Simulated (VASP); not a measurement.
# LaP (Fm-3m) in VASP: a series of runs

The runs below take LaP through single point, relaxation of cell and atoms, with r2SCAN.

Program: VASP 6.6.1. These are calculated values, not measurements. Logs are shortened: lines on timing, memory, paths and dates and some standing lists are left out, and cuts for length are marked.

## (1) The cell of the first run

The structure is cubic, space group Fm-3m (No. 225). The conventional cell has a = 6.071 Å, b = 6.071 Å, c = 6.071 Å, α = 90.00°, β = 90.00°, γ = 90.00°. La (site symmetry m-3m) has 6 P at 3.04 Å within 4.0 Å. Within 4.0 Å of P (site symmetry m-3m) lie 6 La at 3.04 Å.

## (2) Single point, r2SCAN

Input file POSCAR:

```
LaP
1.0
    0.0000000000      3.0354195139      3.0354195139
    3.0354195139      0.0000000000      3.0354195139
    3.0354195139      3.0354195139      0.0000000000
La P
1 1
Direct
    0.0000000000      0.0000000000      0.0000000000
    0.5000000000      0.5000000000      0.5000000000
```

Input file INCAR.step1:

```
SYSTEM = LaP
PREC = Accurate ; ENCUT = 520
ISMEAR = -1 ; SIGMA = 0.1
LREAL = .False. ; LASPH = .True.
NELM = 100 ; NBANDS = 15
GGA = PE ; ALGO = Normal
EDIFF = 1E-4 ; LWAVE = .True.
LCHARG = .False.
```

Input file INCAR.step2:

```
SYSTEM = LaP
PREC = Accurate ; ENCUT = 520
EDIFF = 1E-6 ; ISMEAR = -1
SIGMA = 0.1 ; LREAL = .False.
LASPH = .True. ; NELM = 100
ALGO = Normal ; ISIF = 2
LWAVE = .False. ; LCHARG = .False.
METAGGA = R2SCAN ; LMIXTAU = .True.
NBANDS = 15 ; ISTART = 1
```

Input file KPOINTS:

```
Automatic mesh
0
Gamma
  10 10 10
  0 0 0
```

Potentials or basis: VASP PAW PBE potentials, release 64 (La, P).

Started as:

```bash
$ cat potpaw_PBE.64/La/POTCAR potpaw_PBE.64/P/POTCAR > POTCAR
$ cp INCAR.step1 INCAR
$ mpirun -np 1 vasp_std > vasp.out
$ cp INCAR.step2 INCAR
$ mpirun -np 1 vasp_std > vasp.out
```

OUTCAR:

```text
SYSTEM = LaP
   PREC = Accurate
   ENCUT = 520
   EDIFF = 1E-6
   ISMEAR = -1
   LREAL = .False.
   LASPH = .True.
   NELM = 100
   ISIF = 2
   METAGGA = R2SCAN
   ISTART = 1

 ion  position               nearest neighbor table
   1  0.000  0.000  0.000-   2 3.04   2 3.04   2 3.04   2 3.04   2 3.04   2 3.04
   2  0.500  0.500  0.500-   1 3.04   1 3.04   1 3.04   1 3.04   1 3.04   1 3.04

  LATTYP: Found a face centered cubic cell.
 ALAT       =     6.0708390278

  Lattice vectors:

 A1 = (   0.0000000000,   3.0354195139,   3.0354195139)
 A2 = (   3.0354195139,   0.0000000000,   3.0354195139)
 A3 = (   3.0354195139,   3.0354195139,   0.0000000000)

Analysis of symmetry for initial positions (statically):
=====================================================================
 Subroutine PRICEL returns:
 Original cell was already a primitive cell.

 Routine SETGRP: Setting up the symmetry group for a
 face centered cubic supercell.

 Subroutine GETGRP returns: Found 48 space group operations
 (whereof 48 operations were pure point group operations)
 out of a pool of 48 trial point group operations.

The static configuration has the point symmetry O_h .

Analysis of symmetry for dynamics (positions and initial velocities):
=====================================================================
 Subroutine PRICEL returns:
 Original cell was already a primitive cell.

 Routine SETGRP: Setting up the symmetry group for a
 face centered cubic supercell.

 Subroutine GETGRP returns: Found 48 space group operations
 (whereof 48 operations were pure point group operations)
 out of a pool of 48 trial point group operations.

The dynamic configuration has the point symmetry O_h .

 Subroutine INISYM returns: Found 48 space group operations
 (whereof 48 operations are pure point group operations),
 and found     1 'primitive' translations

----------------------------------------------------------------------------------------

                                     Primitive cell

  volume of cell :      55.9353

  direct lattice vectors                    reciprocal lattice vectors
     0.000000000  3.035419514  3.035419514    -0.164721877  0.164721877  0.164721877
     3.035419514  0.000000000  3.035419514     0.164721877 -0.164721877  0.164721877
     3.035419514  3.035419514  0.000000000     0.164721877  0.164721877 -0.164721877

  length of vectors
     4.292731444  4.292731444  4.292731444     0.285306660  0.285306660  0.285306660

  position of ions in fractional coordinates (direct lattice)
     0.000000000  0.000000000  0.000000000
     0.500000000  0.500000000  0.500000000

  ion indices of the primitive-cell ions
   primitive index   ion index
                 1           1
                 2           2

----------------------------------------------------------------------------------------

 KPOINTS: Automatic mesh

Automatic generation of k-mesh.
 Grid dimensions read from file:
 generate k-points for:   10   10   10

 Generating k-lattice:

  Cartesian coordinates                     Fractional coordinates (reciprocal lattice)
    -0.016472188  0.016472188  0.016472188     0.100000000  0.000000000  0.000000000
     0.016472188 -0.016472188  0.016472188     0.000000000  0.100000000  0.000000000
     0.016472188  0.016472188 -0.016472188     0.000000000  0.000000000  0.100000000

  Length of vectors
     0.028530666  0.028530666  0.028530666

  Shift w.r.t. Gamma in fractional coordinates (k-lattice)
     0.000000000  0.000000000  0.000000000

 Subroutine IBZKPT returns following result:
 ===========================================

 Found     47 irreducible k-points:

 Following reciprocal coordinates:
            Coordinates               Weight
  0.000000  0.000000  0.000000      1.000000
  0.100000  0.000000  0.000000      8.000000
  0.200000  0.000000  0.000000      8.000000
  0.300000  0.000000  0.000000      8.000000
  0.400000  0.000000  0.000000      8.000000
  0.500000  0.000000  0.000000      4.000000
[... 16 lines left out ...]
  0.300000  0.300000  0.000000      6.000000
  0.400000  0.300000  0.000000     24.000000
 [... further k-points ...]
   k-points           NKPTS =     47   k-points in BZ     NKDIM =     47   number of bands    NBANDS=     15
   number of dos      NEDOS =    301   number of ions     NIONS =      2
   total plane-waves  NPLWV =  32768
   dimension x,y,z NGX =    32 NGY =   32 NGZ =   32
   dimension x,y,z NGXF=    64 NGYF=   64 NGZF=   64
   ions per type =               1   1
   NGX,Y,Z   is equivalent  to a cutoff of  12.39, 12.39, 12.39 a.u.
   NGXF,Y,Z  is equivalent  to a cutoff of  24.79, 24.79, 24.79 a.u.
 SYSTEM =  LaP
   PREC   = accura    normal or accurate (medium, high low for compatibility)
   ISTART =      1    job   : 0-new  1-cont  2-samecut
   ICHARG =      0    charge: 1-file 2-atom 10-const
   ISPIN  =      1    spin polarized calculation?
   LNONCOLLINEAR =      F non collinear calculations
   LSORBIT =      F    spin-orbit coupling
   LASPH  =      T    aspherical Exc in radial PAW
   ENCUT  =  520.0 eV  38.22 Ry    6.18 a.u.   7.98  7.98  7.98*2*pi/ulx,y,z
   NELM   =    100;   NELMIN=  2; NELMDL=  0     # of ELM steps
   EDIFF  = 0.1E-05   stopping-criterion for ELM
   LREAL  =      F    real-space projection
   EDIFFG = 0.1E-04   stopping-criterion for IOM
   NSW    =      0    number of steps for IOM
   IBRION =     -1    ionic relax: 0-MD 1-quasi-New 2-CG
   NFREE  =      0    steps in history (QN), initial steepest desc. (CG)
   ISIF   =      2    stress and relaxation
   ISYM   =      2    0-nonsym 1-usesym 2-fastsym
   POTIM  = 0.5000    time-step for ionic-motion
   TEBEG  =    0.0;   TEEND  =   0.0 temperature during run
   PSTRESS=    0.0 pullay stress
   NELECT =      16.0000    total number of electrons
   NUPDOWN=      -1.0000    fix difference up-down
   EMIN   =  10.00;   EMAX   =-10.00  energy-range for DOS
   EFERMI =   0.00;   METHOD = LEGACY
   ISMEAR =    -1;   SIGMA  =   0.10  broadening in eV -4-tet -1-fermi 0-gaus
   EFERMI_NEDOS =   21; number of points for ismear=-14 and -15
   IALGO  =     38    algorithm
   IMIX   =      4    mixing-type and parameters
     AMIX     =   0.40;   BMIX     =  1.00
     AMIX_MAG =   1.60;   BMIX_MAG =  1.00
  volume/ion in A,a.u.               =      27.97       188.74
  Fermi-wavevector in a.u.,A,eV,Ry     =   1.078664  2.038379 15.830591  1.163516
  Thomas-Fermi vector in A             =   2.214608
   LORBIT       =      0    0 simple, 1 ext, 2 COOP (PROOUT), +10 PAW based schemes
   METAGGA = R2SCAN    functional components
   LHFCALC =     F    Hartree Fock is set to
   AEXX    =    0.0000 exact exchange contribution
   IVDW    =     0    specifies the selected vdW correction
   LEPSILON=     F    determine dielectric tensor
   LRPA    =     F    only Hartree local field effects (RPA)
 non-spin polarized calculation
  energy-cutoff  :      520.00
  volume of cell :       55.94
 maximum number of plane-waves:      1524
   NGX = 15   NGY = 15   NGZ = 15

 number of electron      15.9999999 magnetization

 Free energy of the ion-electron system (eV)
  ---------------------------------------------------
  ext. energy  EPLUGINS =         0.00000000
  ---------------------------------------------------
  free energy    TOTEN  =       -42.38024796 eV

  energy without entropy =      -42.37606985  energy(sigma->0) =      -42.37815890

 E-fermi :   6.4079     XC(G=0): -10.0837

 val. band max:        6.3026914755   @ k =   0.0000   0.0000   0.0000
 cond. band min:       6.4119510843   @ k =   0.5000   0.5000   0.0000
 fundamental gap:      0.1092596088
 Fermi energy:         6.4079277590

 k-point     1 :       0.0000    0.0000    0.0000
  band No.  band energies     occupation
      1     -26.7174      2.00000
      2      -9.8083      2.00000
      3      -9.8083      2.00000
      4      -9.8083      2.00000
      5      -3.3084      2.00000
      6       6.3027      1.48247
      7       6.3027      1.48247
      8       6.3027      1.48246
      9       8.2803      0.00000
     10       8.2803      0.00000
     11       8.2803      0.00000
     12       9.0677      0.00000
     13       9.0677      0.00000
     14       9.2944      0.00000
     15       9.8602      0.00000

 k-point     2 :       0.1000    0.0000    0.0000
  band No.  band energies     occupation
      1     -26.7131      2.00000
      2      -9.8777      2.00000
      3      -9.8126      2.00000
      4      -9.8126      2.00000
      5      -3.1774      2.00000
      6       5.8558      1.99203
      7       6.0043      1.96530
      8       6.0043      1.96530
      9       8.3030      0.00000
     10       8.4240      0.00000
     11       8.4240      0.00000
     12       9.2962      0.00000
     13       9.2962      0.00000
     14       9.4223      0.00000
     15       9.8614      0.00000

 k-point     3 :       0.2000    0.0000    0.0000
  band No.  band energies     occupation
      1     -26.7017      2.00000
      2     -10.0506      2.00000
      3      -9.8238      2.00000
      4      -9.8238      2.00000
      5      -2.8324      2.00000
      6       4.9543      2.00000
      7       5.4404      1.99987
      8       5.4404      1.99987
      9       8.3894      0.00000
     10       8.7738      0.00000
     11       8.7738      0.00000
     12       9.5596      0.00000
     13       9.5596      0.00000
     14       9.6187      0.00000
     15       9.8648      0.00000
[... 343 lines left out ...]
 k-point    23 :       0.3000    0.3000    0.0000
  band No.  band energies     occupation
      1     -26.6781      2.00000
      2     -10.1617      2.00000
      3      -9.9285      2.00000
      4      -9.9285      2.00000
      5      -2.7124      2.00000
      6       4.2270      2.00000
      7       5.9425      1.98114
      8       5.9425      1.98114
      9       6.8743      0.01868
     10       9.4490      0.00000
     11       9.5506      0.00000
     12       9.5506      0.00000
     13       9.5843      0.00000
     14       9.7145      0.00000
     15      10.0388      0.00000

 k-point    24 :       0.4000    0.3000    0.0000
  band No.  band energies     occupation
      1     -26.6691      2.00000
      2     -10.2231      2.00000
      3      -9.9644      2.00000
      4      -9.9468      2.00000
      5      -2.6926      2.00000
      6       4.4157      2.00000
      7       5.6006      1.99938
      8       5.7777      1.99634
      9       7.0384      0.00365
     10       9.5270      0.00000
     11       9.5747      0.00000
     12       9.6178      0.00000
     13       9.6253      0.00000
     14       9.7483      0.00000
     15       9.9321      0.00000

 [... further k-points ...]
[... 5 lines left out ...]
  --------------------------------------------------------------------------------------
  -------------------------------------------------------------------------------------
  Total       -0.1079313     -0.1079313     -0.1079313      0.0000000      0.0000000      0.0000000
  in kB       -3.0915174     -3.0915174     -3.0915174      0.0000000      0.0000000      0.0000000
  external PRESSURE =      -3.0915174 kB  Pullay stress =       0.0000000 kB

 VOLUME and BASIS-vectors are now :
 -----------------------------------------------------------------------------
  energy-cutoff  :      520.00
  volume of cell :       55.94
      direct lattice vectors                 reciprocal lattice vectors
     0.000000000  3.035419514  3.035419514    -0.164721877  0.164721877  0.164721877
     3.035419514  0.000000000  3.035419514     0.164721877 -0.164721877  0.164721877
     3.035419514  3.035419514  0.000000000     0.164721877  0.164721877 -0.164721877

 POSITION                                       TOTAL-FORCE (eV/Angst)
 -----------------------------------------------------------------------------------
      0.00000      0.00000      0.00000        -0.000000     -0.000000      0.000000
      3.03542      3.03542      3.03542         0.000000      0.000000     -0.000000
 -----------------------------------------------------------------------------------
    total drift:                                0.000000     -0.000000     -0.000000

  FREE ENERGIE OF THE ION-ELECTRON SYSTEM (eV)
  ---------------------------------------------------
  free  energy   TOTEN  =       -42.3802479615 eV

  energy  without entropy=      -42.3760698467  energy(sigma->0) =      -42.37815890
```

Wall time 78 s (1 thread of Intel Xeon 6975P-C (Granite Rapids), shared host); peak memory 0.22 GiB.

What came out:

| Property | Result |
| --- | --- |
| Free energy | -42.3802 eV |
| Pressure | -0.3 GPa |
| Band gap on the k mesh | 0.11 eV (least direct gap 0.36 eV) |

Caveat: semilocal functionals underestimate gaps, and a narrow one can read as zero; the PAW data sets were made with another functional, which shifts forces and pressure a little; spin-orbit coupling is left out, which moves the levels of the heavy elements.

## (3) Relaxation of cell and atoms, r2SCAN

This run uses another cell than the first one, of 27.34 Å³/atom.

Input file POSCAR:

```
LaP
1.0
    0.0000000000      3.0125000000      3.0125000000
    3.0125000000      0.0000000000      3.0125000000
    3.0125000000      3.0125000000      0.0000000000
La P
1 1
Direct
    0.0000000000      0.0000000000      0.0000000000
    0.5000000000      0.5000000000      0.5000000000
```

Input file INCAR.step1:

```
PREC     = Accurate       # precision mode
ENCUT    = 600            # plane-wave cutoff, eV
ISMEAR   = -1             # smearing method
SIGMA    = 0.1            # smearing width, eV
LREAL    = F              # projectors in reciprocal space
LASPH    = T              # aspherical terms in the spheres
NELM     = 60             # most SCF steps
GGA      = PE             # functional
ALGO     = Normal         # electronic algorithm
EDIFF    = 1E-4           # SCF threshold, eV
LWAVE    = T              # write WAVECAR
LCHARG   = F              # write CHGCAR
```

Input file INCAR.step2:

```
PREC     = Accurate       # precision mode
ENCUT    = 600            # plane-wave cutoff, eV
EDIFF    = 1E-6           # SCF threshold, eV
ISMEAR   = -1             # smearing method
SIGMA    = 0.1            # smearing width, eV
LREAL    = F              # projectors in reciprocal space
LASPH    = T              # aspherical terms in the spheres
NELM     = 60             # most SCF steps
ALGO     = Normal         # electronic algorithm
ISIF     = 3              # what is computed and relaxed
LWAVE    = F              # write WAVECAR
LCHARG   = F              # write CHGCAR
METAGGA  = R2SCAN         # meta-GGA
LMIXTAU  = T            
IBRION   = 2              # ionic algorithm
NSW      = 100            # ionic steps
EDIFFG   = -0.002         # ionic threshold
ISTART   = 1
```

Input file KPOINTS:

```
regular mesh
0
Gamma
  10 10 10
```

Potentials or basis: VASP PAW PBE potentials, release 64 (La, P).

Started as:

```bash
$ cat potpaw_PBE.64/La/POTCAR potpaw_PBE.64/P/POTCAR > POTCAR
$ cp INCAR.step1 INCAR
$ mpirun -np 1 vasp_std > vasp.out
$ cp INCAR.step2 INCAR
$ mpirun -np 1 vasp_std > vasp.out
```

Wall time 13 min (1 thread of Intel Xeon 6975P-C (Granite Rapids), shared host); peak memory 0.27 GiB.

The run converged. Its results:

```yaml
Free_energy: -42.3808 eV
Relaxed_volume: 27.89 Å³/atom
Relaxed_cell: a = 4.289 Å, b = 4.289 Å, c = 4.289 Å, α = 60.00°, β = 60.00°, γ = 60.00°
Space_group_after_relaxing_to_0.1_Å: Fm-3m (No. 225)
Energy_gained_by_relaxing: 2.7 meV/atom
Ionic_steps: 17
Pressure_after_relaxing: 0.0 GPa
Band_gap_on_the_k_mesh: 0.10 eV (least direct gap 0.36 eV)
```

The path:
```tsv
step	energy change (eV)	largest force (eV/Å)	pressure (GPa)	volume (Å³)
1	0.0000	0.0000	1.54	54.68
2	-0.0013	0.0000	-1.35	56.78
3	-0.0055	0.0000	-0.02	55.80
4	-0.0055	0.0000	-0.04	55.78
5	-0.0041	0.0000	0.72	55.23
6	-0.0054	0.0000	0.05	55.75
7	-0.0054	0.0000	0.03	55.75
8	-0.0054	0.0000	0.05	55.76
9	-0.0054	0.0000	0.03	55.76
10	-0.0054	0.0000	0.03	55.76
11	-0.0054	0.0000	0.01	55.76
12	-0.0054	0.0000	0.02	55.76
13	-0.0054	0.0000	0.03	55.76
14	-0.0055	0.0000	0.04	55.76
15	-0.0055	0.0000	0.04	55.77
16	-0.0055	0.0000	0.02	55.77
17	-0.0055	0.0000	-0.01	55.79
```

Final structure:
```yaml
crystal:
  lattice:
    - [0.00000, 3.03270, 3.03270]
    - [3.03270, 0.00000, 3.03270]
    - [3.03270, 3.03270, 0.00000]
  atoms:
    - { symbol: La, position: [0.00000, 0.00000, 0.00000] }
    - { symbol: P, position: [0.50000, 0.50000, 0.50000] }
```

Levels at points of the mesh, in eV from the valence-band top:
| k point | band 5 | band 6 | band 7 | band 8 | band 9 | band 10 | band 11 | band 12 |
| --- | --- | --- | --- | --- | --- | --- | --- | --- |
| (0.00, 0.00, 0.00) | -9.62 | 0.00 | 0.00 | 0.00 | 1.98 | 1.98 | 1.98 | 2.77 |
| (0.50, 0.00, 0.00) | -8.16 | -3.13 | -1.81 | -1.81 | 2.82 | 3.13 | 3.13 | 3.42 |
| (0.50, 0.50, 0.00) | -9.25 | -1.08 | -0.25 | -0.25 | 0.10 | 3.29 | 3.32 | 3.40 |

Caveat: semilocal functionals underestimate gaps, and a narrow one can read as zero; the PAW data sets were made with another functional, which shifts forces and pressure a little; spin-orbit coupling is left out, which moves the levels of the heavy elements.
